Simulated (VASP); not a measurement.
# Ti2AlC (P6_3/mmc) in VASP: further runs

Runs on Ti2AlC. Level: PBEsol. Tasks: single point.

Everything below comes from runs of VASP 6.6.1. Logs are shortened: lines on timing, memory, paths and dates and some standing lists are left out, and cuts for length are marked.

### Step 1. The cell of the first run

The structure is hexagonal, space group P6_3/mmc (No. 194). The conventional cell has a = 3.066 Å, b = 3.066 Å, c = 13.787 Å, α = 90.00°, β = 90.00°, γ = 120.00°. Ti (site symmetry 3m) has 3 C at 2.10 Å and 9 Ti at 2.88 to 3.07 Å and 3 Al at 2.91 Å within 3.1 Å. Within 3.9 Å of Al (site symmetry -6m2) lie 6 Ti at 2.91 Å and 6 Al at 3.07 Å and 6 C at 3.87 Å. Within 2.8 Å of C (site symmetry -3m) lie 6 Ti at 2.10 Å.

### Step 2. Single point, PBEsol (14.03 Å³/atom)

File INCAR:

```
SYSTEM = Ti2AlC
ALGO     = Normal         ! electronic algorithm
EDIFF    = 1E-6           ! SCF threshold, eV
ENCUT    = 520            ! plane-wave cutoff, eV
GGA      = PS             ! functional
ISIF     = 2              ! what is computed and relaxed
ISMEAR   = 0              ! smearing method
LASPH    = .TRUE.         ! aspherical terms in the spheres
LCHARG   = .FALSE.        ! write CHGCAR
LREAL    = .FALSE.        ! projectors in reciprocal space
LWAVE    = .FALSE.        ! write WAVECAR
NBANDS   = 41             ! bands
NELM     = 60             ! most SCF steps
PREC     = Accurate       ! precision mode
SIGMA    = 0.1            ! smearing width, eV
```

File KPOINTS:

```
k-points
0
G
  12 12 4
  0 0 0
```

File POSCAR:

```
Ti2AlC
1.0
    3.0662524912      0.0000000000      0.0000000000
   -1.5331262456      2.6554525518      0.0000000000
    0.0000000000      0.0000000000     13.7871371031
Ti Al C
4 2 2
Direct
    0.3333333333      0.6666666667      0.0823288116
    0.6666666667      0.3333333333      0.5823288116
    0.6666666667      0.3333333333      0.9176711884
    0.3333333333      0.6666666667      0.4176711884
    0.3333333333      0.6666666667      0.7500000000
    0.6666666667      0.3333333333      0.2500000000
    0.0000000000      0.0000000000      0.0000000000
    0.0000000000      0.0000000000      0.5000000000
```

Potentials or basis: VASP PAW PBE potentials, release 64 (Ti_sv, Al, C).

Started as:

```
cat potpaw_PBE.64/Ti_sv/POTCAR potpaw_PBE.64/Al/POTCAR potpaw_PBE.64/C/POTCAR > POTCAR
mpirun -np 1 vasp_std > vasp.out
```

OUTCAR:

```text
SYSTEM = Ti2AlC
   EDIFF = 1E-6
   ENCUT = 520
   GGA = PS
   ISIF = 2
   ISMEAR = 0
   LASPH = .TRUE.
   LREAL = .FALSE.
   NELM = 60
   PREC = Accurate

 ion  position               nearest neighbor table
   1  0.333  0.667  0.082-   7 2.10   7 2.10   7 2.10   3 2.88   3 2.88   3 2.88   6 2.91   6 2.91
                             6 2.91
   2  0.667  0.333  0.582-   8 2.10   8 2.10   8 2.10   4 2.88   4 2.88   4 2.88   5 2.91   5 2.91
                             5 2.91
   3  0.667  0.333  0.918-   7 2.10   7 2.10   7 2.10   1 2.88   1 2.88   1 2.88   5 2.91   5 2.91
                             5 2.91
   4  0.333  0.667  0.418-   8 2.10   8 2.10   8 2.10   2 2.88   2 2.88   2 2.88   6 2.91   6 2.91
                             6 2.91
   5  0.333  0.667  0.750-   2 2.91   3 2.91   2 2.91   3 2.91   2 2.91   3 2.91
   6  0.667  0.333  0.250-   1 2.91   4 2.91   1 2.91   4 2.91   1 2.91   4 2.91
   7  0.000  0.000  0.000-   1 2.10   3 2.10   3 2.10   1 2.10   3 2.10   1 2.10
   8  0.000  0.000  0.500-   2 2.10   4 2.10   2 2.10   4 2.10   2 2.10   4 2.10

  LATTYP: Found a hexagonal cell.
 ALAT       =     3.0662524912
 C/A-ratio  =     4.4964128501

  Lattice vectors:

 A1 = (   3.0662524912,   0.0000000000,   0.0000000000)
 A2 = (  -1.5331262456,   2.6554525518,   0.0000000000)
 A3 = (   0.0000000000,   0.0000000000,  13.7871371031)

Analysis of symmetry for initial positions (statically):
=====================================================================
 Subroutine PRICEL returns:
 Original cell was already a primitive cell.

 Routine SETGRP: Setting up the symmetry group for a
 hexagonal supercell.

 Subroutine GETGRP returns: Found 24 space group operations
 (whereof 12 operations were pure point group operations)
 out of a pool of 24 trial point group operations.

The static configuration has the point symmetry D_3d.
 The point group associated with its full space group is D_6h.

Analysis of symmetry for dynamics (positions and initial velocities):
=====================================================================
 Subroutine PRICEL returns:
 Original cell was already a primitive cell.

 Routine SETGRP: Setting up the symmetry group for a
 hexagonal supercell.

 Subroutine GETGRP returns: Found 24 space group operations
 (whereof 12 operations were pure point group operations)
 out of a pool of 24 trial point group operations.

The dynamic configuration has the point symmetry D_3d.
 The point group associated with its full space group is D_6h.

 Subroutine INISYM returns: Found 24 space group operations
[... 115 lines left out ...]
   ISIF   =      2    stress and relaxation
   ISYM   =      2    0-nonsym 1-usesym 2-fastsym
   POTIM  = 0.5000    time-step for ionic-motion
   TEBEG  =    0.0;   TEEND  =   0.0 temperature during run
   PSTRESS=    0.0 pullay stress
   NELECT =      62.0000    total number of electrons
   NUPDOWN=      -1.0000    fix difference up-down
   EMIN   =  10.00;   EMAX   =-10.00  energy-range for DOS
   EFERMI =   0.00;   METHOD = LEGACY
   ISMEAR =     0;   SIGMA  =   0.10  broadening in eV -4-tet -1-fermi 0-gaus
   EFERMI_NEDOS =   21; number of points for ismear=-14 and -15
   IALGO  =     38    algorithm
   IMIX   =      4    mixing-type and parameters
     AMIX     =   0.40;   BMIX     =  1.00
     AMIX_MAG =   1.60;   BMIX_MAG =  1.00
  volume/ion in A,a.u.               =      14.03        94.70
  Fermi-wavevector in a.u.,A,eV,Ry     =   1.343173  2.538228 24.546448  1.804113
  Thomas-Fermi vector in A             =   2.471268
   LORBIT       =      0    0 simple, 1 ext, 2 COOP (PROOUT), +10 PAW based schemes
   GGA     = PS    functional components
   LHFCALC =     F    Hartree Fock is set to
   AEXX    =    0.0000 exact exchange contribution
   IVDW    =     0    specifies the selected vdW correction
   LEPSILON=     F    determine dielectric tensor
   LRPA    =     F    only Hartree local field effects (RPA)
 non-spin polarized calculation
 Gauss-broadening in eV      SIGMA  =   0.10
  energy-cutoff  :      520.00
  volume of cell :      112.26
 maximum number of plane-waves:      3051
 NGX is ok and might be reduce to    24
   NGX = 11   NGY = 11   NGZ = 51

 number of electron      61.9999986 magnetization

 Free energy of the ion-electron system (eV)
  ---------------------------------------------------
  ext. energy  EPLUGINS =         0.00000000
  ---------------------------------------------------
  free energy    TOTEN  =       -66.83872338 eV

  energy without entropy =      -66.82779333  energy(sigma->0) =      -66.83325835

 E-fermi :   7.8152     XC(G=0): -11.4525

 val. band max:        7.7876524017   @ k =   0.2500   0.2500   0.0000
 cond. band min:       7.8194439843   @ k =   0.3333   0.3333   0.2500
 fundamental gap:      0.0317915826
 Fermi energy:         7.8151818597

 k-point     1 :       0.0000    0.0000    0.0000
  band No.  band energies     occupation
      1     -48.5064      2.00000
      2     -48.5063      2.00000
      3     -48.4286      2.00000
      4     -48.4286      2.00000
      5     -25.1477      2.00000
      6     -25.1458      2.00000
[... 1045 lines left out ...]
     40      10.6307      0.00000
     41      10.9283      0.00000

 [... further k-points ...]

------------------------ aborting loop because EDIFF is reached ----------------------------------------

  FORCE on cell =-STRESS in cart. coord.  units (eV):
  Direction    XX          YY          ZZ          XY          YZ          ZX
  --------------------------------------------------------------------------------------
  -------------------------------------------------------------------------------------
  Total       -2.7530730     -2.7530730     -2.7329720     -0.0000000      0.0000000      0.0000000
  in kB      -39.2923271    -39.2923271    -39.0054423     -0.0000000      0.0000000      0.0000000
  external PRESSURE =     -39.1966988 kB  Pullay stress =       0.0000000 kB

 VOLUME and BASIS-vectors are now :
 -----------------------------------------------------------------------------
  energy-cutoff  :      520.00
  volume of cell :      112.26
      direct lattice vectors                 reciprocal lattice vectors
     3.066252491  0.000000000  0.000000000     0.326131003  0.188291822  0.000000000
    -1.533126246  2.655452552  0.000000000     0.000000000  0.376583645  0.000000000
     0.000000000  0.000000000 13.787137103     0.000000000  0.000000000  0.072531374

 POSITION                                       TOTAL-FORCE (eV/Angst)
 -----------------------------------------------------------------------------------
     -0.00000      1.77030      1.13508         0.000000     -0.000000      0.018226
      1.53313      0.88515      8.02865         0.000000      0.000000      0.018226
      1.53313      0.88515     12.65206        -0.000000      0.000000     -0.018226
     -0.00000      1.77030      5.75849        -0.000000     -0.000000     -0.018226
     -0.00000      1.77030     10.34035         0.000000     -0.000000      0.000000
      1.53313      0.88515      3.44678         0.000000      0.000000      0.000000
      0.00000      0.00000      0.00000         0.000000      0.000000      0.000000
      0.00000      0.00000      6.89357         0.000000      0.000000      0.000000
 -----------------------------------------------------------------------------------
    total drift:                               -0.000000      0.000000     -0.000000

  FREE ENERGIE OF THE ION-ELECTRON SYSTEM (eV)
  ---------------------------------------------------
  free  energy   TOTEN  =       -66.8387233811 eV

  energy  without entropy=      -66.8277933251  energy(sigma->0) =      -66.83325835
```

Wall time 2.2 min (1 thread of AMD EPYC 9R45 (Zen 5), shared host); peak memory 0.34 GiB.

Results:

```
Free energy            : -66.8387 eV
Pressure               : -3.9 GPa
Largest force          : 0.018 eV/Å
Band gap on the k mesh : zero (bands 31 and 32 overlap by 1.70 eV)
```

Forces in eV/Å, atoms in the order of the input:
```
Ti   0.000  0.000  0.018
Ti   0.000  0.000  0.018
Ti   0.000  0.000 -0.018
Ti   0.000  0.000 -0.018
Al   0.000  0.000  0.000
Al   0.000  0.000  0.000
C    0.000  0.000  0.000
C    0.000  0.000  0.000
```

Caveat: the cell stands under tension; the PAW data sets were made with another functional, which shifts forces and pressure a little.

### Step 3. Single point, PBEsol (14.44 Å³/atom)

This run uses another cell than the first one, of 14.44 Å³/atom.

File INCAR:

```
ALGO     = Normal         # electronic algorithm
EDIFF    = 1E-6           # SCF threshold, eV
ENCUT    = 520            # plane-wave cutoff, eV
GGA      = PS             # functional
ISIF     = 2              # what is computed and relaxed
ISMEAR   = 0              # smearing method
LASPH    = T              # aspherical terms in the spheres
LCHARG   = F              # write CHGCAR
LREAL    = F              # projectors in reciprocal space
LWAVE    = F              # write WAVECAR
NBANDS   = 41             # bands
NELM     = 100            # most SCF steps
PREC     = Accurate       # precision mode
SIGMA    = 0.1            # smearing width, eV
```

File KPOINTS:

```
k-points
0
Gamma
  12 12 4
```

File POSCAR:

```
Ti2AlC
1.0
    3.0935842437      0.0000000000      0.0000000000
   -1.5467921219      2.6791225438      0.0000000000
    0.0000000000      0.0000000000     13.9390979142
Ti Al C
4 2 2
Direct
    0.3333333333      0.6666666667      0.0813648341
    0.6666666667      0.3333333333      0.5813648341
    0.6666666667      0.3333333333      0.9186351659
    0.3333333333      0.6666666667      0.4186351659
    0.3333333333      0.6666666667      0.7500000000
    0.6666666667      0.3333333333      0.2500000000
    0.0000000000      0.0000000000      0.0000000000
    0.0000000000      0.0000000000      0.5000000000
```

Potentials or basis: VASP PAW PBE potentials, release 64 (Ti_sv, Al, C).

Started as:

```
cat potpaw_PBE.64/Ti_sv/POTCAR potpaw_PBE.64/Al/POTCAR potpaw_PBE.64/C/POTCAR > POTCAR
mpirun -np 1 vasp_std > vasp.out
```

OUTCAR:

```text
EDIFF = 1E-6
   ENCUT = 520
   GGA = PS
   ISIF = 2
   ISMEAR = 0
   LASPH = T
   LREAL = F
   NELM = 100
   PREC = Accurate

 ion  position               nearest neighbor table
   1  0.333  0.667  0.081-   7 2.12   7 2.12   7 2.12   3 2.89   3 2.89   3 2.89   6 2.95   6 2.95
                             6 2.95
   2  0.667  0.333  0.581-   8 2.12   8 2.12   8 2.12   4 2.89   4 2.89   4 2.89   5 2.95   5 2.95
                             5 2.95
   3  0.667  0.333  0.919-   7 2.12   7 2.12   7 2.12   1 2.89   1 2.89   1 2.89   5 2.95   5 2.95
                             5 2.95
   4  0.333  0.667  0.419-   8 2.12   8 2.12   8 2.12   2 2.89   2 2.89   2 2.89   6 2.95   6 2.95
                             6 2.95
   5  0.333  0.667  0.750-   2 2.95   3 2.95   2 2.95   3 2.95   2 2.95   3 2.95
   6  0.667  0.333  0.250-   1 2.95   4 2.95   1 2.95   4 2.95   1 2.95   4 2.95
   7  0.000  0.000  0.000-   1 2.12   3 2.12   3 2.12   1 2.12   3 2.12   1 2.12
   8  0.000  0.000  0.500-   2 2.12   4 2.12   2 2.12   4 2.12   2 2.12   4 2.12

  LATTYP: Found a hexagonal cell.
 ALAT       =     3.0935842437
 C/A-ratio  =     4.5058084138

  Lattice vectors:

[... 201 lines left out ...]
  band No.  band energies     occupation
      1     -48.8584      2.00000
      2     -48.8584      2.00000
      3     -48.7840      2.00000
      4     -48.7839      2.00000
      5     -25.4824      2.00000
      6     -25.4809      2.00000
[... 1045 lines left out ...]
     40      10.2874      0.00000
     41      10.4452      0.00000

 [... further k-points ...]

------------------------ aborting loop because EDIFF is reached ----------------------------------------

  FORCE on cell =-STRESS in cart. coord.  units (eV):
  Direction    XX          YY          ZZ          XY          YZ          ZX
  --------------------------------------------------------------------------------------
  -------------------------------------------------------------------------------------
  Total       -5.2942925     -5.2942925     -5.2805184      0.0000000      0.0000000      0.0000000
  in kB      -73.4225258    -73.4225258    -73.2315026      0.0000000      0.0000000      0.0000000
  external PRESSURE =     -73.3588514 kB  Pullay stress =       0.0000000 kB

 VOLUME and BASIS-vectors are now :
 -----------------------------------------------------------------------------
  energy-cutoff  :      520.00
  volume of cell :      115.53
      direct lattice vectors                 reciprocal lattice vectors
     3.093584244  0.000000000  0.000000000     0.323249642  0.186628268  0.000000000
    -1.546792122  2.679122544  0.000000000     0.000000000  0.373256536  0.000000000
     0.000000000  0.000000000 13.939097914     0.000000000  0.000000000  0.071740654

 POSITION                                       TOTAL-FORCE (eV/Angst)
 -----------------------------------------------------------------------------------
     -0.00000      1.78608      1.13415        -0.000000     -0.000000      0.018718
      1.54679      0.89304      8.10370         0.000000      0.000000      0.018718
      1.54679      0.89304     12.80495         0.000000      0.000000     -0.018718
     -0.00000      1.78608      5.83540        -0.000000      0.000000     -0.018718
     -0.00000      1.78608     10.45432        -0.000000      0.000000      0.000000
      1.54679      0.89304      3.48477        -0.000000     -0.000000      0.000000
      0.00000      0.00000      0.00000        -0.000000      0.000000      0.000000
      0.00000      0.00000      6.96955        -0.000000      0.000000      0.000000
 -----------------------------------------------------------------------------------
    total drift:                                0.000000     -0.000000      0.000000

  FREE ENERGIE OF THE ION-ELECTRON SYSTEM (eV)
  ---------------------------------------------------
  free  energy   TOTEN  =       -66.7231818765 eV

  energy  without entropy=      -66.7126305543  energy(sigma->0) =      -66.71790622
```

OSZICAR:

```text
N       E                     dE             d eps       ncg     rms          rms(c)
DAV:   1     0.775672553478E+03    0.77567E+03   -0.30213E+04  4674   0.172E+03
DAV:   2     0.364821933389E+02   -0.73919E+03   -0.71557E+03  4700   0.530E+02
DAV:   3    -0.712112200587E+02   -0.10769E+03   -0.10421E+03  7299   0.171E+02
DAV:   4    -0.821986136525E+02   -0.10987E+02   -0.10945E+02  6900   0.519E+01
DAV:   5    -0.828853423728E+02   -0.68673E+00   -0.68646E+00  7304   0.118E+01    0.303E+01
DAV:   6    -0.667358723157E+02    0.16149E+02   -0.11856E+02  6497   0.659E+01    0.784E+00
DAV:   7    -0.667734521458E+02   -0.37580E-01   -0.13395E+01  6910   0.190E+01    0.539E+00
DAV:   8    -0.667261652841E+02    0.47287E-01   -0.87903E-01  6826   0.480E+00    0.203E+00
DAV:   9    -0.667183907542E+02    0.77745E-02   -0.22749E-01  6929   0.256E+00    0.826E-01
DAV:  10    -0.667227891167E+02   -0.43984E-02   -0.24509E-02  6486   0.108E+00    0.366E-01
DAV:  11    -0.667230999654E+02   -0.31085E-03   -0.75438E-03  6984   0.508E-01    0.508E-02
DAV:  12    -0.667231858530E+02   -0.85888E-04   -0.68426E-04  6497   0.175E-01    0.230E-02
DAV:  13    -0.667231824761E+02    0.33769E-05   -0.70674E-05  7080   0.392E-02    0.475E-03
DAV:  14    -0.667231818765E+02    0.59960E-06   -0.45405E-06  5469   0.120E-02
   1 F= -.66723182E+02 E0= -.66717906E+02  d E =-.105513E-01
```

It took 2.2 min on 1 thread of AMD EPYC 9R45 (Zen 5), shared host; peak memory 0.35 GiB.

What came out:

```yaml
Free_energy: -66.7232 eV
Pressure: -7.3 GPa
Largest_force: 0.019 eV/Å
Band_gap_on_the_k_mesh: zero (bands 31 and 32 overlap by 1.63 eV)
```

Forces in eV/Å, atoms in the order of the input:
```
Ti   0.000  0.000  0.019
Ti   0.000  0.000  0.019
Ti   0.000  0.000 -0.019
Ti   0.000  0.000 -0.019
Al   0.000  0.000  0.000
Al   0.000  0.000  0.000
C    0.000  0.000  0.000
C    0.000  0.000  0.000
```

Caveat: the cell stands under tension; the PAW data sets were made with another functional, which shifts forces and pressure a little.

The gap in the log of VASP goes by the Fermi energy; the results here count the filled bands.